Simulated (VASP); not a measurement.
## BN (Qingsongite): pressure against volume, fitted and tested on a withheld row

System: BN (Qingsongite), 1 B and 1 N in the cell, space group F-43m. From the study “A VASP study of BN (Qingsongite) (SCAN): structure first, properties next”.

Method: SCAN; plane waves and PAW (B, N) (VASP 6.6.1). Settings shared by all rows: PAW datasets (B, N), PAW release PBE 64, 11×11×11 k-mesh, ENCUT 520 eV, ISMEAR 0, SIGMA 0.05 eV. The other levels ran on the cell relaxed with SCAN, and without spin-orbit coupling unless named. Semilocal functionals usually underestimate gaps. No search among competing phases was made, and a listed structure need not be the one stable at ambient conditions. All values are for a static lattice at zero temperature.

Each row is one run; the cell is scaled evenly and the fractional positions agree within 0.0002.

Results; the value marked ? is withheld:

```csv
volume (Å³/atom),pressure (GPa)
5.5111,27.45
5.6283,17.49
5.7456,8.41
5.8628,?
5.9801,-7.41
6.0973,-14.29
6.2146,-20.57
```

What pressure should the row at volume = 5.8628 Å³/atom hold? Fit a suitable law to the other rows.

**Law.** The bulk modulus is B = −dP/d ln V, and it changes with volume, so the pressure is fitted as a parabola in u = ln(V/5.8628). In symbols, P = c0 + c1 u + c2 u², with pressure in GPa.

**Fit.** Least squares on 6 rows gives c0 = 0.13372, c1 = -396.644 and c2 = 718.516.

```csv
volume (Å³/atom),u,computed,fit,computed − fit
5.5111,-0.061863,27.45,27.421,0.029
5.6283,-0.04082,17.49,17.522,-0.032
5.7456,-0.020193,8.41,8.436,-0.026
5.9801,0.01981,-7.41,-7.442,0.032
6.0973,0.039219,-14.29,-14.317,0.027
6.2146,0.058274,-20.57,-20.540,-0.030
```

At V = 5.8628, where u = 0, the slope gives B = −dP/d ln V = 397 GPa. The fit crosses zero pressure at u = 3.4e-4, V = 5.865 Å³/atom.

**Prediction.** At volume = 5.8628 Å³/atom, u = 0, so the law predicts 0.134 GPa. The computed value is 0.13 GPa, within one unit of its last digit of the prediction. The row lies between fitted rows, so this is an interpolation. The miss is of the size of the rounding of the printed values.

Measured cost of this study's runs, whether or not they are used above (VASP, SCF, SCAN, BN, 2 atoms, k-mesh 11×11×11, cutoff 520 eV): 7 runs, 7.4 to 8.8 s each, on 2 MPI ranks of Intel Xeon 6975P-C (Granite Rapids), shared host.

[Lines on the potential files, build, host, timing and source positions are cut from VASP's logs without a mark.]

[Logs are printed without paths, hosts, clocks, repeated set-up lines and the standing remarks that a program may print on its own settings, such as how far it seeks lower states.]

[Hosts, paths, dates, database ids (printed as entryN), source tags and the programs' standing remarks are cut or masked in the printed files.]

[A measured line is paired with the nearest computed mode of its activity, which favours agreement.]

[In band tables of VASP the shares of atoms and orbitals are scaled to a sum of 1 inside the atoms' spheres.]
